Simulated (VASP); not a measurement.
A run of VASP 6.6.1 is set up as follows.

The input INCAR:

```
SYSTEM = Ca2CuS2O2
  PREC = Accurate
  ENCUT = 520
  EDIFF = 1E-7
  ISMEAR = 0
  SIGMA = 0.01
  LREAL = .FALSE.
  LASPH = .TRUE.
  NELM = 60
  ALGO = Normal
  ISIF = 2
  LWAVE = .FALSE.
  LCHARG = .FALSE.
  LMAXMIX = 4
  GGA = BF
  LUSE_VDW = .TRUE.
  ZAB_VDW = -1.8867
```

File KPOINTS:

```
Automatic mesh
0
G
  7 7 4
  0 0 0
```

File POSCAR:

```
Ca2CuS2O2
1.0
    3.8624990000      0.0000000000      0.0000000000
    0.0000000000      3.8624990000      0.0000000000
    0.0000000000      0.0000000000      7.7454740000
Cu Ca S O
1 2 2 2
Direct
    0.0000000000      0.0000000000      0.5000000000
    0.5000000000      0.5000000000      0.2918880000
    0.5000000000      0.5000000000      0.7081120000
    0.0000000000      0.0000000000      0.1383120000
    0.0000000000      0.0000000000      0.8616880000
    0.5000000000      0.0000000000      0.5000000000
    0.0000000000      0.5000000000      0.5000000000
```

Contents of KPOINTS_OPT:

```
path GXMGZRAZ,XR,MA
15
line-mode
reciprocal
 0.0000000000  0.0000000000  0.0000000000  G
 0.0000000000  0.5000000000  0.0000000000  X

 0.0000000000  0.5000000000  0.0000000000  X
 0.5000000000  0.5000000000  0.0000000000  M

 0.5000000000  0.5000000000  0.0000000000  M
 0.0000000000  0.0000000000  0.0000000000  G

 0.0000000000  0.0000000000  0.0000000000  G
 0.0000000000  0.0000000000  0.5000000000  Z

 0.0000000000  0.0000000000  0.5000000000  Z
 0.0000000000  0.5000000000  0.5000000000  R

 0.0000000000  0.5000000000  0.5000000000  R
 0.5000000000  0.5000000000  0.5000000000  A

 0.5000000000  0.5000000000  0.5000000000  A
 0.0000000000  0.0000000000  0.5000000000  Z

 0.0000000000  0.5000000000  0.0000000000  X
 0.0000000000  0.5000000000  0.5000000000  R

 0.5000000000  0.5000000000  0.0000000000  M
 0.5000000000  0.5000000000  0.5000000000  A
```

Potentials or basis: VASP PAW PBE potentials, release 54 (Cu, Ca_sv, S, O).

The run is started by

```sh
$ cat potpaw_PBE.54/Cu/POTCAR potpaw_PBE.54/Ca_sv/POTCAR potpaw_PBE.54/S/POTCAR potpaw_PBE.54/O/POTCAR > POTCAR
$ mpirun -np 1 vasp_std > vasp.out
```

Question: Estimate the band gap along the path.

Answer: None (metal or under the smearing width).

Question: Estimate the largest force.

Answer: 0.185 eV/Å.

Forces in eV/Å, atoms in the order of the input:
```
Cu   0.000  0.000  0.000
Ca   0.000  0.000  0.068
Ca   0.000  0.000 -0.068
S    0.000  0.000 -0.185
S    0.000  0.000  0.185
O    0.000  0.000  0.000
O    0.000  0.000  0.000
```

Caveat: the PAW data sets were made with another functional, which shifts forces and pressure a little; an odd number of electrons without spin polarisation forces a metal; a magnetic or distorted state may lie lower; the run has no spin polarisation; semilocal functionals often make such compounds metallic where correlation or magnetic order opens a gap, which also shifts bond lengths.

Run time: the BEEF-vdW band structure behind this (7 atoms in its input) took 7.6 min of wall time on one MPI rank of AMD EPYC 7R13 (Zen 3). The host was shared, so the time is rough.
